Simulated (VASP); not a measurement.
# InAg3 (Pm-3m) in VASP: a series of runs

The runs below take InAg3 through relaxation of cell and atoms, single point, with PBEsol.

All numbers are computed with VASP 6.6.1; they aren't measurements. Logs are shortened: lines on timing, memory, paths and dates and some standing lists are left out, and cuts for length are marked.

**1. The cell of the first run**

Symmetry: Pm-3m, No. 221, cubic system. The conventional cell has a = 4.144 Å, b = 4.144 Å, c = 4.144 Å, α = 90.00°, β = 90.00°, γ = 90.00°. In (site symmetry m-3m) has 12 Ag at 2.93 Å within 3.9 Å. Ag (site symmetry 4/mmm) has 4 In at 2.93 Å and 8 Ag at 2.93 Å within 3.9 Å.

**2. Relaxation of cell and atoms, PBEsol**

The input, INCAR:

```
SYSTEM = InAg3
ALGO = Fast
EDIFF = 1E-6
EDIFFG = -0.005
ENCUT = 600
GGA = PS
IBRION = 2
ISIF = 3
ISMEAR = 0
LASPH = .True.
LCHARG = .False.
LREAL = .False.
LWAVE = .False.
NELM = 60
NSW = 100
PREC = Accurate
SIGMA = 0.1
```

The input, KPOINTS:

```
k-points
0
Gamma
  10 10 10
  0 0 0
```

The input, POSCAR:

```
InAg3
1.0
    4.1440000000      0.0000000000      0.0000000000
    0.0000000000      4.1440000000      0.0000000000
    0.0000000000      0.0000000000      4.1440000000
In Ag
1 3
Direct
    0.0000000000      0.0000000000      0.0000000000
    0.0000000000      0.5000000000      0.5000000000
    0.5000000000      0.0000000000      0.5000000000
    0.5000000000      0.5000000000      0.0000000000
```

Potentials or basis: VASP PAW PBE potentials, release 64 (In_d, Ag).

The run is started by

```console
> cat potpaw_PBE.64/In_d/POTCAR potpaw_PBE.64/Ag/POTCAR > POTCAR
> mpirun -np 1 vasp_std > vasp.out
```

OUTCAR:

```text
SYSTEM = InAg3
   EDIFF = 1E-6
   EDIFFG = -0.005
   ENCUT = 600
   GGA = PS
   IBRION = 2
   ISIF = 3
   ISMEAR = 0
   LASPH = .True.
   LREAL = .False.
   NELM = 60
   NSW = 100
   PREC = Accurate

 ion  position               nearest neighbor table
   1  0.000  0.000  0.000-   2 2.93   3 2.93   4 2.93   2 2.93   3 2.93   2 2.93   4 2.93   2 2.93
                             3 2.93   4 2.93   3 2.93   4 2.93
   2  0.000  0.500  0.500-   1 2.93   3 2.93   4 2.93   1 2.93   4 2.93   1 2.93   3 2.93   1 2.93
                             3 2.93   4 2.93   4 2.93   3 2.93
   3  0.500  0.000  0.500-   1 2.93   2 2.93   4 2.93   1 2.93   4 2.93   2 2.93   4 2.93   4 2.93
                             1 2.93   2 2.93   1 2.93   2 2.93
   4  0.500  0.500  0.000-   1 2.93   2 2.93   3 2.93   2 2.93   3 2.93   1 2.93   3 2.93   3 2.93
                             1 2.93   2 2.93   2 2.93   1 2.93

  LATTYP: Found a simple cubic cell.
 ALAT       =     4.1440000000

  Lattice vectors:

 A1 = (   4.1440000000,   0.0000000000,   0.0000000000)
 A2 = (   0.0000000000,   4.1440000000,   0.0000000000)
 A3 = (   0.0000000000,   0.0000000000,   4.1440000000)

Analysis of symmetry for initial positions (statically):
=====================================================================
 Subroutine PRICEL returns:
 Original cell was already a primitive cell.

 Routine SETGRP: Setting up the symmetry group for a
 simple cubic supercell.

 Subroutine GETGRP returns: Found 48 space group operations
 (whereof 48 operations were pure point group operations)
 out of a pool of 48 trial point group operations.

The static configuration has the point symmetry O_h .

Analysis of symmetry for dynamics (positions and initial velocities):
=====================================================================
 Subroutine PRICEL returns:
 Original cell was already a primitive cell.

 Routine SETGRP: Setting up the symmetry group for a
 simple cubic supercell.

 Subroutine GETGRP returns: Found 48 space group operations
 (whereof 48 operations were pure point group operations)
 out of a pool of 48 trial point group operations.

The dynamic configuration has the point symmetry O_h .

 Subroutine INISYM returns: Found 48 space group operations
 (whereof 48 operations are pure point group operations),
 and found     1 'primitive' translations

[... 99 lines left out ...]
   LREAL  =      F    real-space projection
   EDIFFG = -.5E-02   stopping-criterion for IOM
   NSW    =    100    number of steps for IOM
   IBRION =      2    ionic relax: 0-MD 1-quasi-New 2-CG
   NFREE  =      1    steps in history (QN), initial steepest desc. (CG)
   ISIF   =      3    stress and relaxation
   ISYM   =      2    0-nonsym 1-usesym 2-fastsym
   POTIM  = 0.5000    time-step for ionic-motion
   TEBEG  =    0.0;   TEEND  =   0.0 temperature during run
   PSTRESS=    0.0 pullay stress
   NELECT =      46.0000    total number of electrons
   NUPDOWN=      -1.0000    fix difference up-down
   EMIN   =  10.00;   EMAX   =-10.00  energy-range for DOS
   EFERMI =   0.00;   METHOD = LEGACY
   ISMEAR =     0;   SIGMA  =   0.10  broadening in eV -4-tet -1-fermi 0-gaus
   EFERMI_NEDOS =   21; number of points for ismear=-14 and -15
   IALGO  =     68    algorithm
   IMIX   =      4    mixing-type and parameters
     AMIX     =   0.40;   BMIX     =  1.00
     AMIX_MAG =   1.60;   BMIX_MAG =  1.00
  volume/ion in A,a.u.               =      17.79       120.06
  Fermi-wavevector in a.u.,A,eV,Ry     =   1.415493  2.674894 27.260907  2.003620
  Thomas-Fermi vector in A             =   2.536926
   LORBIT       =      0    0 simple, 1 ext, 2 COOP (PROOUT), +10 PAW based schemes
   GGA     = PS    functional components
   LHFCALC =     F    Hartree Fock is set to
   AEXX    =    0.0000 exact exchange contribution
   IVDW    =     0    specifies the selected vdW correction
   LEPSILON=     F    determine dielectric tensor
   LRPA    =     F    only Hartree local field effects (RPA)
 conjugate gradient relaxation of ions
 non-spin polarized calculation
 RMM-DIIS sequential band-by-band and
 Gauss-broadening in eV      SIGMA  =   0.10
  energy-cutoff  :      600.00
  volume of cell :       71.16
 maximum number of plane-waves:      2408
 NGX is ok and might be reduce to    36
   NGX = 17   NGY = 17   NGZ = 17

--------------------------------------- Ionic step        1  -------------------------------------------

 number of electron      45.9999985 magnetization

 Free energy of the ion-electron system (eV)
  ---------------------------------------------------
  ext. energy  EPLUGINS =         0.00000000
  ---------------------------------------------------
  free energy    TOTEN  =       -13.15871520 eV

  energy without entropy =      -13.15393600  energy(sigma->0) =      -13.15632560

------------------------ aborting loop because EDIFF is reached ----------------------------------------

  FORCE on cell =-STRESS in cart. coord.  units (eV):
  Direction    XX          YY          ZZ          XY          YZ          ZX
  --------------------------------------------------------------------------------------
  -------------------------------------------------------------------------------------
  Total       -0.1698394     -0.1698394     -0.1698394      0.0000000      0.0000000     -0.0000000
  in kB       -3.8237526     -3.8237526     -3.8237526      0.0000000      0.0000000     -0.0000000
  external PRESSURE =      -3.8237526 kB  Pullay stress =       0.0000000 kB
[... 63 lines left out ...]
--------------------------------------- Ionic step        3  -------------------------------------------

 number of electron      45.9999981 magnetization

 Free energy of the ion-electron system (eV)
  ---------------------------------------------------
  ext. energy  EPLUGINS =         0.00000000
  ---------------------------------------------------
  free energy    TOTEN  =       -13.15932415 eV

  energy without entropy =      -13.15469839  energy(sigma->0) =      -13.15701127

 E-fermi :   9.2772     XC(G=0): -12.2683

 val. band max:        9.2683837313   @ k =   0.2000   0.1000   0.1000
 cond. band min:       9.2848797951   @ k =   0.5000   0.3000   0.3000
 fundamental gap:      0.0164960638
 Fermi energy:         9.2772451890

 k-point     1 :       0.0000    0.0000    0.0000
  band No.  band energies     occupation
      1      -5.4766      2.00000
      2      -5.4766      2.00000
      3      -5.4384      2.00000
      4      -5.4384      2.00000
      5      -5.4384      2.00000
      6      -0.2523      2.00000
[... 709 lines left out ...]
     26      14.3288      0.00000
     27      14.6969      0.00000

 [... further k-points ...]
[... 5 lines left out ...]
  --------------------------------------------------------------------------------------
  -------------------------------------------------------------------------------------
  Total       -0.0054159     -0.0054159     -0.0054159      0.0000000      0.0000000      0.0000000
  in kB       -0.1225726     -0.1225726     -0.1225726      0.0000000      0.0000000      0.0000000
  external PRESSURE =      -0.1225726 kB  Pullay stress =       0.0000000 kB
[... 19 lines left out ...]
  FREE ENERGIE OF THE ION-ELECTRON SYSTEM (eV)
  ---------------------------------------------------
  free  energy   TOTEN  =       -13.1593241493 eV

  energy  without entropy=      -13.1546983881  energy(sigma->0) =      -13.15701127

 reached required accuracy - stopping structural energy minimisation
```

Run time: 2.8 min. Hardware: 1 thread of Intel Xeon 6975P-C, shared host; peak memory 0.3 GiB.

Results:

```
Free energy                            : -13.1593 eV
Relaxed volume                         : 17.70 Å³/atom
Relaxed cell                           : a = 4.137 Å, b = 4.137 Å, c = 4.137 Å, α = 90.00°, β = 90.00°, γ = 90.00°
Space group after relaxing (to 0.05 Å) : Pm-3m (No. 221)
Energy gained by relaxing              : 0.2 meV/atom
Ionic steps                            : 3
Pressure after relaxing                : 0.0 GPa
Band gap on the k mesh                 : zero (band 23 reaches 12.53 eV, above the bottom of band 24 at 7.44 eV)
```

The path:
```csv
step,energy change (eV),largest force (eV/Å),pressure (GPa),volume (Å³)
1,0.0000,0.0000,-0.38,71.16
2,-0.0006,0.0000,0.16,70.73
3,-0.0006,0.0000,-0.01,70.79
```

Final structure:
```
CELL_PARAMETERS angstrom
4.13678 0.00000 0.00000
0.00000 4.13678 0.00000
0.00000 0.00000 4.13678
ATOMIC_POSITIONS crystal
In 0.00000 0.00000 0.00000
Ag 0.00000 0.50000 0.50000
Ag 0.50000 0.00000 0.50000
Ag 0.50000 0.50000 0.00000
```

Caveat: the PAW data sets were made with another functional, which shifts forces and pressure a little; spin-orbit coupling is left out, which moves the levels of the heavy elements.

**3. Single point, PBEsol**

This run uses another cell than the first one, of 17.12 Å³/atom, 0.962 times its volume.

The input, INCAR:

```
PREC = Accurate
ENCUT = 520
EDIFF = 1E-6
ISMEAR = 0
SIGMA = 0.1
LREAL = F
LASPH = T
NELM = 60
ALGO = Fast
ISIF = 2
LWAVE = F
LCHARG = F
GGA = PS
NBANDS = 31
```

The input, KPOINTS:

```
regular mesh
0
Gamma
  10 10 10
```

The input, POSCAR:

```
InAg3
1.0
    4.0909412404      0.0000000000      0.0000000000
    0.0000000000      4.0909412404      0.0000000000
    0.0000000000      0.0000000000      4.0909412404
In Ag
1 3
Direct
    0.0000000000      0.0000000000      0.0000000000
    0.0000000000      0.5000000000      0.5000000000
    0.5000000000      0.0000000000      0.5000000000
    0.5000000000      0.5000000000      0.0000000000
```

Potentials or basis: VASP PAW PBE potentials, release 64 (In_d, Ag).

The run is started by

```console
> cat potpaw_PBE.64/In_d/POTCAR potpaw_PBE.64/Ag/POTCAR > POTCAR
> mpirun -np 1 vasp_std > vasp.out
```

Run time: 1.7 min. Hardware: 1 thread of Intel Xeon Platinum 8259CL at 2.50GHz (Skylake/Cascade Lake), shared host; peak memory 0.23 GiB.

The run converged. Its results:

```yaml
Free_energy: -13.1304 eV
Pressure: 3.8 GPa
Band_gap_on_the_k_mesh: zero (band 23 reaches 13.11 eV, above the bottom of band 24 at 7.92 eV)
```

Levels at points of the mesh, in eV from the Fermi level:
```tsv
k point	band 21	band 22	band 23	band 24	band 25	band 26
(0.00, 0.00, 0.00)	-3.32	-0.37	-0.37	-0.37	3.33	4.97
(0.50, 0.00, 0.00)	-3.96	-3.32	3.35	3.35	3.60	4.38
(0.50, 0.50, 0.00)	-3.18	-2.67	-1.72	-1.72	5.76	5.80
(0.50, 0.50, 0.50)	-2.55	-2.55	-2.55	-1.00	-0.23	2.09
```

Caveat: the PAW data sets were made with another functional, which shifts forces and pressure a little; spin-orbit coupling is left out, which moves the levels of the heavy elements.

**4. Single point, PBEsol**

This run uses another cell than the first one, of 17.54 Å³/atom, 0.986 times its volume.

The input, INCAR:

```
PREC = Accurate
ENCUT = 520
EDIFF = 1E-7
ISMEAR = 0
SIGMA = 0.1
LREAL = False
LASPH = True
NELM = 100
ALGO = Fast
ISIF = 2
LWAVE = False
LCHARG = False
GGA = PS
NBANDS = 31
```

The input, KPOINTS:

```
Automatic mesh
0
Gamma
  10 10 10
```

The input, POSCAR:

```
InAg3
1.0
    4.1245876880      0.0000000000      0.0000000000
    0.0000000000      4.1245876880      0.0000000000
    0.0000000000      0.0000000000      4.1245876880
In Ag
1 3
Direct
    0.0000000000      0.0000000000      0.0000000000
    0.0000000000      0.5000000000      0.5000000000
    0.5000000000      0.0000000000      0.5000000000
    0.5000000000      0.5000000000      0.0000000000
```

The run is started by

```console
> cat potpaw_PBE.64/In_d/POTCAR potpaw_PBE.64/Ag/POTCAR > POTCAR
> mpirun -np 1 vasp_std > vasp.out
```

Run time: 91 s. Hardware: 1 thread of Intel Xeon Platinum 8259CL at 2.50GHz (Skylake/Cascade Lake), shared host; peak memory 0.25 GiB.

The run converged. Its results:

| Quantity | Value |
| --- | --- |
| Free energy | -13.1565 eV |
| Pressure | 0.9 GPa |
| Band gap on the k mesh | zero (band 23 reaches 12.68 eV, above the bottom of band 24 at 7.57 eV) |

Levels at points of the mesh, in eV from the Fermi level:
| k point | band 20 | band 21 | band 22 | band 23 | band 24 | band 25 | band 26 | band 27 |
| --- | --- | --- | --- | --- | --- | --- | --- | --- |
| (0.00, 0.00, 0.00) | -3.31 | -3.31 | -0.33 | -0.33 | -0.33 | 3.14 | 4.82 | 4.82 |
| (0.50, 0.00, 0.00) | -4.35 | -3.93 | -3.31 | 3.27 | 3.27 | 3.46 | 4.32 | 4.32 |
| (0.50, 0.50, 0.00) | -4.27 | -3.17 | -2.63 | -1.73 | -1.73 | 5.64 | 5.66 | 7.04 |
| (0.50, 0.50, 0.50) | -3.54 | -2.45 | -2.45 | -2.45 | -0.93 | -0.35 | 1.99 | 1.99 |

Caveat: the PAW data sets were made with another functional, which shifts forces and pressure a little; spin-orbit coupling is left out, which moves the levels of the heavy elements.

[end of part 1 of 2]
